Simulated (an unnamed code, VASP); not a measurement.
# Cross-check of SiP2 between VASP and the unnamed code, part 2 of 2

Aim: how closely do two programs agree when they are given the same cell, functional and k mesh? The cell is taken from a series of runs on this material, whose earlier steps may have relaxed, scaled, displaced or heated it; both programs get it as it stands.

VASP 6.6.1 and the unnamed code.

So far: Starting point; the unnamed code: relaxation of cell and atoms, PBEsol.

## (3) VASP: relaxation of cell and atoms, PBEsol

Level of this step: PBEsol; plane waves and PAW (Si, P) (VASP).

The same cell, functional, mesh and smearing now go to VASP, with its own data sets.

Lines of VASP's logs that name or quote its potential files are left out.

Input file INCAR:

```
SYSTEM = SiP2
PREC = Accurate
ENCUT = 500
EDIFF = 1E-07
NELM = 120
ISMEAR = 0
SIGMA = 0.1
LREAL = .FALSE.
ALGO = Normal
GGA = PS
NBANDS = 40
LORBIT = 11
LWAVE = .FALSE.
LCHARG = .FALSE.
ISIF = 3
IBRION = 2
NSW = 80
EDIFFG = -0.005
LASPH = .TRUE.
GGA_COMPAT = .FALSE.
NELMIN = 4
KPAR = 2
```

Input file POSCAR:

```
SiP2
1.0
    5.6810000000      0.0000000000      0.0000000000
    0.0000000000      5.6810000000      0.0000000000
    0.0000000000      0.0000000000      5.6810000000
Si P
4 8
Direct
    0.0000000000      0.0000000000      0.0000000000
    0.5000000000      0.0000000000      0.5000000000
    0.5000000000      0.5000000000      0.0000000000
    0.0000000000      0.5000000000      0.5000000000
    0.3904699877      0.3904699877      0.3904699877
    0.1095300123      0.6095300123      0.8904699877
    0.8904699877      0.1095300123      0.6095300123
    0.6095300123      0.8904699877      0.1095300123
    0.6095300123      0.6095300123      0.6095300123
    0.8904699877      0.3904699877      0.1095300123
    0.1095300123      0.8904699877      0.3904699877
    0.3904699877      0.1095300123      0.8904699877
```

Input file KPOINTS:

```
Automatic mesh
0
Gamma
6 6 6
0 0 0
```

The projector-augmented-wave data sets are Si and P (PBE family, release 64).

On the command line:

```
mpirun -np 2 vasp_std
```

Numbers of over 12 decimals in the logs are rounded to 6 here.

The program printed:

```text
[banner, memory and clock lines left out]
running    2 mpi-ranks, on    1 nodes
 distrk:  each k-point on    1 cores,    2 groups
 distr:  one band on    1 cores,    1 groups

 POSCAR found type information on POSCAR SiP
 POSCAR found :  2 types and      12 ions
|                                                                             |
|               ----> ADVICE to this user running VASP <----                  |
|                                                                             |
|     You enforced a specific xc type in the INCAR file but a different       |
|     [... a line on the potential file left out ...]
|     I HOPE YOU KNOW WHAT YOU ARE DOING!                                     |
|                                                                             |

 LDA part: xc-table for (Slater+PW92), standard interpolation
 POSCAR, INCAR and KPOINTS ok, starting setup
 FFT: planning ... GRIDC
 FFT: planning ... GRID_SOFT
 FFT: planning ... GRID
 WAVECAR not read
 entering main loop
       N       E                     dE             d eps       ncg     rms          rms(c)
DAV:   1     0.166812581390E+03    0.16681E+03   -0.23174E+04  1920   0.118E+03
DAV:   2    -0.578505890920E+02   -0.22466E+03   -0.21414E+03  2360   0.187E+02
DAV:   3    -0.720846599733E+02   -0.14234E+02   -0.13929E+02  2472   0.439E+01
DAV:   4    -0.723240088503E+02   -0.23935E+00   -0.23851E+00  2432   0.671E+00
DAV:   5    -0.723279747291E+02   -0.39659E-02   -0.39641E-02  2432   0.811E-01    0.153E+01
DAV:   6    -0.718135384318E+02    0.51444E+00   -0.30780E-01  2304   0.191E+00    0.908E+00
DAV:   7    -0.715959590787E+02    0.21758E+00   -0.38388E-01  2360   0.219E+00    0.780E-01
DAV:   8    -0.715921698918E+02    0.37892E-02   -0.35248E-02  2288   0.755E-01    0.487E-01
DAV:   9    -0.715922734455E+02   -0.10355E-03   -0.22726E-03  2432   0.195E-01    0.142E-01
DAV:  10    -0.715922594733E+02    0.13972E-04   -0.81159E-05  2392   0.348E-02    0.491E-02
DAV:  11    -0.715922592985E+02    0.17478E-06   -0.21593E-05  2456   0.210E-02    0.156E-02
DAV:  12    -0.715922593410E+02   -0.42511E-07   -0.27595E-06  2328   0.726E-03    0.472E-03
DAV:  13    -0.715922593386E+02    0.24866E-08   -0.29971E-07  1888   0.195E-03
   1 F= -.71592259E+02 E0= -.71585973E+02  d E =-.715923E+02
[...]
2 F= -.71592997E+02 E0= -.71586702E+02  d E =-.737811E-03
[...]
3 F= -.71594923E+02 E0= -.71588633E+02  d E =-.266399E-02
[...]
4 F= -.71594922E+02 E0= -.71588632E+02  d E =-.266309E-02
 curvature:  -0.28 expect dE=-0.374E-04 dE for cont linesearch -0.556E-06
 ZBRENT: accuracy reached
 trial: gam= 0.02790 g(F)=  0.136E-03 g(S)=  0.194E-06 ort =-0.142E-03 (trialstep = 0.910E+00)
 search vector abs. value=  0.136E-03
 bond charge predicted
       N       E                     dE             d eps       ncg     rms          rms(c)
DAV:   1    -0.715949754888E+02   -0.53044E-04   -0.32133E-03  1976   0.209E-01    0.433E-02
DAV:   2    -0.715949923043E+02   -0.16815E-04   -0.26747E-04  2480   0.654E-02    0.112E-02
DAV:   3    -0.715949881122E+02    0.41920E-05   -0.74201E-06  2320   0.120E-02    0.689E-03
DAV:   4    -0.715949869949E+02    0.11173E-05   -0.34275E-06  2448   0.675E-03    0.504E-03
DAV:   5    -0.715949866361E+02    0.35879E-06   -0.22649E-07  1696   0.192E-03    0.139E-03
DAV:   6    -0.715949865513E+02    0.84780E-07   -0.18985E-08  1392   0.603E-04
   5 F= -.71594987E+02 E0= -.71588694E+02  d E =-.641197E-04
 trial-energy change:   -0.000064  1 .order   -0.000064   -0.000120   -0.000008
 step:   0.9745(harm=  0.9745)  dis= 0.00049  next Energy=   -71.594987 (dE=-0.644E-04)
 reached required accuracy - stopping structural energy minimisation
```

Hardware: 2 MPI ranks of Intel Xeon Platinum 8375C at 2.90GHz (Ice Lake), shared host.

OUTCAR, selected parts (step 3):

```text
ion  position               nearest neighbor table
   1  0.000  0.000  0.000-   6 2.39   7 2.39   8 2.39  10 2.39  11 2.39  12 2.39
   2  0.500  0.000  0.500-   5 2.39   7 2.39   8 2.39   9 2.39  11 2.39  12 2.39
   3  0.500  0.500  0.000-   5 2.39   6 2.39   8 2.39   9 2.39  10 2.39  12 2.39
   4  0.000  0.500  0.500-   5 2.39   6 2.39   7 2.39   9 2.39  10 2.39  11 2.39
   5  0.390  0.390  0.390-   9 2.16   3 2.39   4 2.39   2 2.39
   6  0.110  0.610  0.890-  10 2.16   3 2.39   4 2.39   1 2.39
   7  0.890  0.110  0.610-  11 2.16   2 2.39   4 2.39   1 2.39
   8  0.610  0.890  0.110-  12 2.16   2 2.39   3 2.39   1 2.39
   9  0.610  0.610  0.610-   5 2.16   3 2.39   4 2.39   2 2.39
  10  0.890  0.390  0.110-   6 2.16   3 2.39   4 2.39   1 2.39
  11  0.110  0.890  0.390-   7 2.16   2 2.39   4 2.39   1 2.39
  12  0.390  0.110  0.890-   8 2.16   2 2.39   3 2.39   1 2.39

  LATTYP: Found a simple cubic cell.
 ALAT       =     5.6810000000

 Subroutine GETGRP returns: Found 24 space group operations
 (whereof  6 operations were pure point group operations)

The static configuration has the point symmetry S_6 .
 The point group associated with its full space group is T_h .

 Found     24 irreducible k-points:

   k-points           NKPTS =     24   k-points in BZ     NKDIM =     24   number of bands    NBANDS=     40

   dimension x,y,z NGX =    42 NGY =   42 NGZ =   42
   dimension x,y,z NGXF=    84 NGYF=   84 NGZF=   84

   ENCUT  =  500.0 eV  36.75 Ry    6.06 a.u.  10.36 10.36 10.36*2*pi/ulx,y,z

   NELECT =      56.0000    total number of electrons

 k-points in reciprocal lattice and weights: Automatic mesh
   0.00000000  0.00000000  0.00000000       0.005
   0.16666667  0.00000000  0.00000000       0.028
   0.33333333  0.00000000  0.00000000       0.028
   0.50000000  0.00000000  0.00000000       0.014
   0.16666667  0.16666667  0.00000000       0.056
   0.33333333  0.16666667  0.00000000       0.056
  -0.16666667  0.33333333  0.00000000       0.056
   0.50000000  0.16666667  0.00000000       0.028
  -0.16666667  0.50000000  0.00000000       0.028
[...]
0.50000000  0.50000000  0.33333333       0.028
   0.50000000  0.50000000  0.50000000       0.005

 average (electrostatic) potential at core
       1 -81.0859       2 -81.0859       3 -81.0859       4 -81.0859       5 -79.9380
       6 -79.9380       7 -79.9380       8 -79.9380       9 -79.9380      10 -79.9380
      11 -79.9380      12 -79.9380

 E-fermi :   8.7919

 k-point     1 :       0.0000    0.0000    0.0000
  band No.  band energies     occupation
    ...
     22       5.3981      2.00000
     23       5.3981      2.00000
     24       7.7395      2.00000
     25       7.7395      2.00000
     26       7.7395      2.00000
     27       9.0224      0.00111
     28       9.0224      0.00111
     29      10.3218      0.00000
     30      10.7330      0.00000
     31      11.7380      0.00000
    ...

 k-point     2 :       0.1667    0.0000    0.0000
  band No.  band energies     occupation
    ...
     23       5.8660      2.00000
     24       7.4665      2.00000
     25       7.9383      2.00000
     26       8.0030      2.00000
     27       8.1646      2.00000
     28       9.0514      0.00024
     29      10.5095      0.00000
     30      10.7421      0.00000
     31      11.8189      0.00000
     32      11.8238      0.00000
    ...

 k-point     3 :       0.3333    0.0000    0.0000
  band No.  band energies     occupation
    ...
     23       6.0176      2.00000
     24       7.1480      2.00000
     25       7.1664      2.00000
     26       7.8369      2.00000
     27       8.8132      0.76287
     28       9.0852      0.00003
     29      10.2012      0.00000
     30      10.6090      0.00000
     31      11.0655      0.00000
     32      11.7935      0.00000
    ...

  Total       -0.0126089     -0.0126089     -0.0126089     -0.0000000     -0.0000000      0.0000000
  in kB       -0.1094960     -0.1094960     -0.1094960     -0.0000000     -0.0000000      0.0000000
  external PRESSURE =      -0.1094960 kB  Pullay stress =       0.0000000 kB

  energy-cutoff  :      500.00
  volume of cell :      184.50
      direct lattice vectors                 reciprocal lattice vectors
     5.692851629 -0.000000000  0.000000000     0.175658890  0.000000000 -0.000000000
     0.000000000  5.692851629  0.000000000    -0.000000000  0.175658890  0.000000000
     0.000000000 -0.000000000  5.692851629    -0.000000000  0.000000000  0.175658890

 POSITION                                       TOTAL-FORCE (eV/Angst)
 -----------------------------------------------------------------------------------
      5.69285     -0.00000      0.00000        -0.000000      0.000000      0.000000
      2.84643     -0.00000      2.84643        -0.000000      0.000000      0.000000
      2.84643      2.84643      0.00000        -0.000000      0.000000      0.000000
      5.69285      2.84643      2.84643        -0.000000      0.000000      0.000000
      2.22295      2.22295      2.22295         0.001093      0.001093      0.001093
      0.62347      3.46990      5.06938        -0.001093     -0.001093      0.001093
      5.06938      0.62347      3.46990         0.001093     -0.001093     -0.001093
      3.46990      5.06938      0.62347        -0.001093      0.001093     -0.001093
      3.46990      3.46990      3.46990        -0.001093     -0.001093     -0.001093
      5.06938      2.22295      0.62347         0.001093      0.001093     -0.001093
      0.62347      5.06938      2.22295        -0.001093      0.001093      0.001093
      2.22295      0.62347      5.06938         0.001093     -0.001093      0.001093
 -----------------------------------------------------------------------------------
    total drift:                                0.000000     -0.000000     -0.000000

  FREE ENERGIE OF THE ION-ELECTRON SYSTEM (eV)
  ---------------------------------------------------
  free  energy   TOTEN  =       -71.5949865513 eV

  energy  without entropy=      -71.5824019801  energy(sigma->0) =      -71.58869427

 reached required accuracy - stopping structural energy minimisation

 total charge
# of ion       s       p       d       tot
------------------------------------------
    1        0.713   0.810   0.000   1.522
    2        0.713   0.810   0.000   1.522
    3        0.713   0.810   0.000   1.522
    4        0.713   0.810   0.000   1.522
    5        1.044   1.468   0.000   2.512
    6        1.044   1.468   0.000   2.512
    7        1.044   1.468   0.000   2.512
    8        1.044   1.468   0.000   2.512
    9        1.044   1.468   0.000   2.512
   10        1.044   1.468   0.000   2.512
   11        1.044   1.468   0.000   2.512
   12        1.044   1.468   0.000   2.512
--------------------------------------------------
tot         11.201  14.985   0.000  26.187

[... 3 further parts left out ...]
```

CONTCAR:

```
SiP2
   1.00000000000000
     5.6928516292798763   -0.0000000000000000    0.0000000000000000
     0.0000000000000000    5.6928516292798763    0.0000000000000000
     0.0000000000000000   -0.0000000000000000    5.6928516292798763
  Si              P
     4     8
Direct
     1.0000000000000000    0.0000000000000000    0.0000000000000000
     0.5000000000000000    0.0000000000000000    0.5000000000000000
     0.5000000000000000    0.5000000000000000    0.0000000000000000
     1.0000000000000000    0.5000000000000000    0.5000000000000000
     0.3904813096817610    0.3904813096817610    0.3904813096817610
     0.1095186903182390    0.6095186903182389    0.8904813096817611
     0.8904813096817611    0.1095186903182390    0.6095186903182389
     0.6095186903182389    0.8904813096817611    0.1095186903182390
     0.6095186903182389    0.6095186903182389    0.6095186903182389
     0.8904813096817611    0.3904813096817610    0.1095186903182390
     0.1095186903182390    0.8904813096817611    0.3904813096817610
     0.3904813096817610    0.1095186903182390    0.8904813096817611
```

## (4) Comparison

Known differences besides the potentials themselves: the cutoff is 420 eV in the unnamed code and 500 eV in VASP; the unnamed code makes its cores anew for this functional, VASP keeps those of its PBE data sets; the unnamed code adds a Pulay correction to the stress that steers its cell, VASP none. Total energies have different zeros and are not compared.

Both answers:

```csv
quantity,unnamed code,VASP,difference
volume (Å³),184.37,184.50,-0.07 %
"edge a after relaxation, in the typed setting (Å)",5.692,5.693,-0.02 %
```

## (5) VASP: relaxation of cell and atoms, LDA

The relaxed volume is the usual yardstick between codes: in a stiff, nearly cubic crystal its relative difference is about their pressure difference at one cell divided by the bulk modulus.

INCAR: that of step 3 with these lines changed.

```diff
@@ -9,3 +9,3 @@
 ALGO = Normal
-GGA = PS
+GGA = CA
 NBANDS = 40
```

POSCAR is that of step 3.

KPOINTS is that of step 3.

PAW data sets: Si and P (LDA family, release 64).

On the command line:

```
mpirun -np 2 vasp_std
```

The program printed:

```text
[banner, memory and clock lines left out]
running    2 mpi-ranks, on    1 nodes
[...]
LDA part: xc-table for (Slater(with rela. corr.)+CA(PZ))
 , standard interpolation
 POSCAR, INCAR and KPOINTS ok, starting setup
[...]
entering main loop
       N       E                     dE             d eps       ncg     rms          rms(c)
DAV:   1     0.165073445631E+03    0.16507E+03   -0.23169E+04  1920   0.118E+03
DAV:   2    -0.607910083679E+02   -0.22586E+03   -0.21536E+03  2360   0.187E+02
DAV:   3    -0.752511943756E+02   -0.14460E+02   -0.14148E+02  2472   0.445E+01
DAV:   4    -0.755036099059E+02   -0.25242E+00   -0.25150E+00  2440   0.697E+00
[...]
DAV:  11    -0.746435337220E+02    0.28162E-05   -0.20679E-05  2456   0.199E-02    0.158E-02
DAV:  12    -0.746435331932E+02    0.52877E-06   -0.33789E-06  2360   0.796E-03    0.506E-03
DAV:  13    -0.746435331266E+02    0.66632E-07   -0.28723E-07  1776   0.193E-03
   1 F= -.74643533E+02 E0= -.74637182E+02  d E =-.746435E+02
[... from here on, the cycles between the ionic steps are left out ...]
   2 F= -.74645129E+02 E0= -.74638799E+02  d E =-.159605E-02
   3 F= -.74650294E+02 E0= -.74643954E+02  d E =-.676064E-02
   4 F= -.74650291E+02 E0= -.74643952E+02  d E =-.675832E-02
   5 F= -.74650356E+02 E0= -.74644017E+02  d E =-.641690E-04
 trial-energy change:   -0.000064  1 .order   -0.000064   -0.000122   -0.000007
 step:   0.9661(harm=  0.9661)  dis= 0.00048  next Energy=   -74.650356 (dE=-0.647E-04)
 reached required accuracy - stopping structural energy minimisation
```

OUTCAR, selected parts (step 5):

```text
  Total        0.0239132      0.0239132      0.0239132      0.0000000      0.0000000      0.0000000
  in kB        0.2109816      0.2109816      0.2109816      0.0000000      0.0000000      0.0000000
  external PRESSURE =       0.2109816 kB  Pullay stress =       0.0000000 kB

 POSITION                                       TOTAL-FORCE (eV/Angst)
 -----------------------------------------------------------------------------------
      0.00000     -0.00000      0.00000         0.000000     -0.000000     -0.000000
      2.83142     -0.00000      2.83142         0.000000     -0.000000     -0.000000
      2.83142      2.83142      0.00000         0.000000     -0.000000     -0.000000
      0.00000      2.83142      2.83142         0.000000     -0.000000     -0.000000
      2.21165      2.21165      2.21165        -0.001475     -0.001475     -0.001475
      0.61977      3.45119      5.04307         0.001475      0.001475     -0.001475
      5.04307      0.61977      3.45119        -0.001475      0.001475      0.001475
      3.45119      5.04307      0.61977         0.001475     -0.001475      0.001475
      3.45119      3.45119      3.45119         0.001475      0.001475      0.001475
      5.04307      2.21165      0.61977        -0.001475     -0.001475      0.001475
      0.61977      5.04307      2.21165         0.001475     -0.001475     -0.001475
      2.21165      0.61977      5.04307        -0.001475      0.001475     -0.001475
 -----------------------------------------------------------------------------------
    total drift:                                0.000000     -0.000000      0.000000

  FREE ENERGIE OF THE ION-ELECTRON SYSTEM (eV)
  ---------------------------------------------------
  free  energy   TOTEN  =       -74.6503556127 eV

  energy  without entropy=      -74.6376774844  energy(sigma->0) =      -74.64401655

[... 2 parts as in an earlier step ...]

[... 2 further parts left out ...]
[key lines of the parts left out:]
E-fermi :   8.9874
```

## (6) the unnamed code: relaxation of cell and atoms, LDA

The same cell, functional (in two slightly different forms), mesh and smearing now go to the unnamed code, which takes its cutoff from its data sets.

The cell is taken from a series of runs on this material, whose earlier steps may have relaxed, scaled, displaced or heated it; both programs get it as it stands.

Input file input.yaml:

```yaml
crystal:
  lattice:
    - [5.681, 0.0, 0.0]
    - [0.0, 5.681, 0.0]
    - [0.0, 0.0, 5.681]
  atoms:
    - { symbol: Si, position: [0.0, 0.0, 0.0] }
    - { symbol: Si, position: [0.5, 0.0, 0.5] }
    - { symbol: Si, position: [0.5, 0.5, 0.0] }
    - { symbol: Si, position: [0.0, 0.5, 0.5] }
    - { symbol: P, position: [0.39047, 0.39047, 0.39047] }
    - { symbol: P, position: [0.10953, 0.60953, 0.89047] }
    - { symbol: P, position: [0.89047, 0.10953, 0.60953] }
    - { symbol: P, position: [0.60953, 0.89047, 0.10953] }
    - { symbol: P, position: [0.60953, 0.60953, 0.60953] }
    - { symbol: P, position: [0.89047, 0.39047, 0.10953] }
    - { symbol: P, position: [0.10953, 0.89047, 0.39047] }
    - { symbol: P, position: [0.39047, 0.10953, 0.89047] }
kpoints:
  mp_grid: { grid: [6, 6, 6] }
hamiltonian:
  xc: lda
scf:
  occupations: { method: gaussian, width: 0.1 }
output:
  forces: true
  stress: true
  eigenvalues: true
relax:
  adjacent_minimum: "off"
  f_tol: 0.005
  max_steps: 60
  cell: { stress_tol: 0.03 }
```

On the command line:

```
dft run input.yaml --threads 4 --pin off --max-ram 16384MiB --backend cpu --events-out ev --progress --plain --runs-dir out
```

The program printed:

```text
[...]
Crystal: 12 atoms, lattice volume = 183.347 Å³
Basis set: ecut = 420 eV, 3695 PW (Γ)
Bands: 40, of which v1, the nominal top of the filled ones, is band 28 counted from 1 (27 counted from 0)
Symmetry: 24 space group operations
[...]
k-points: 24 of 216
[...]
- { symbol: P, position: [0.390406, 0.390406, 0.390406] }
    - { symbol: P, position: [0.109594, 0.609594, 0.890406] }
    - { symbol: P, position: [0.890406, 0.109594, 0.609594] }
    - { symbol: P, position: [0.609594, 0.890406, 0.109594] }
    - { symbol: P, position: [0.609594, 0.609594, 0.609594] }
    - { symbol: P, position: [0.890406, 0.390406, 0.109594] }
    - { symbol: P, position: [0.109594, 0.890406, 0.390406] }
    - { symbol: P, position: [0.390406, 0.109594, 0.890406] }
[key lines of the parts left out:]
SCF converged after 4 iterations
Free energy (F): -8244.890635 eV
Fermi energy:    9.888045 eV
P = ⅓ Tr σ = -0.0006 GPa (-0.006 kbar)
```

Wall time 9 s (4 threads of Intel Xeon Platinum 8375C at 2.90GHz (Ice Lake), shared host); peak memory 0.63 GiB.

## (7) Comparison

What differs besides the data sets and the points named for the pairs above, as far as they apply: the two LDA forms differ slightly; VASP's log shows a relativistic correction to its local exchange, the unnamed code's none. Total energies have different zeros and are not compared.

The two programs side by side:

```csv
quantity,unnamed code,VASP,difference
volume (Å³),181.72,181.59,+0.07 %
"edge a after relaxation, in the typed setting (Å)",5.664,5.663,+0.02 %
```

## (8) Outcome

```yaml
difference_in_volume_relaxation_of_cell_and_atoms_pbesol: -0.066 %
difference_in_volume_relaxation_of_cell_and_atoms_lda: 0.070 %
```

**Reading.** The difference in volume is 0.070 % (relaxation of cell and atoms, LDA), within the 1.2 % picked in this series as the mark of a large difference, as far as the stopping tolerances let one tell. 1 further pair of this series is not shown here. How closely two codes agree says nothing of how well the functional describes the real material.

[Lines on the potential files, build, host, timing and source positions are cut from VASP's logs without a mark.]

[Logs are printed without paths, hosts, clocks, repeated set-up lines and the standing remarks that a program may print on its own settings, such as how far it seeks lower states.]

[Hosts, paths, dates, database ids (printed as entryN), source tags and the programs' standing remarks are cut or masked in the printed files.]

[VASP runs that did not converge can be left out without a line of their own.]
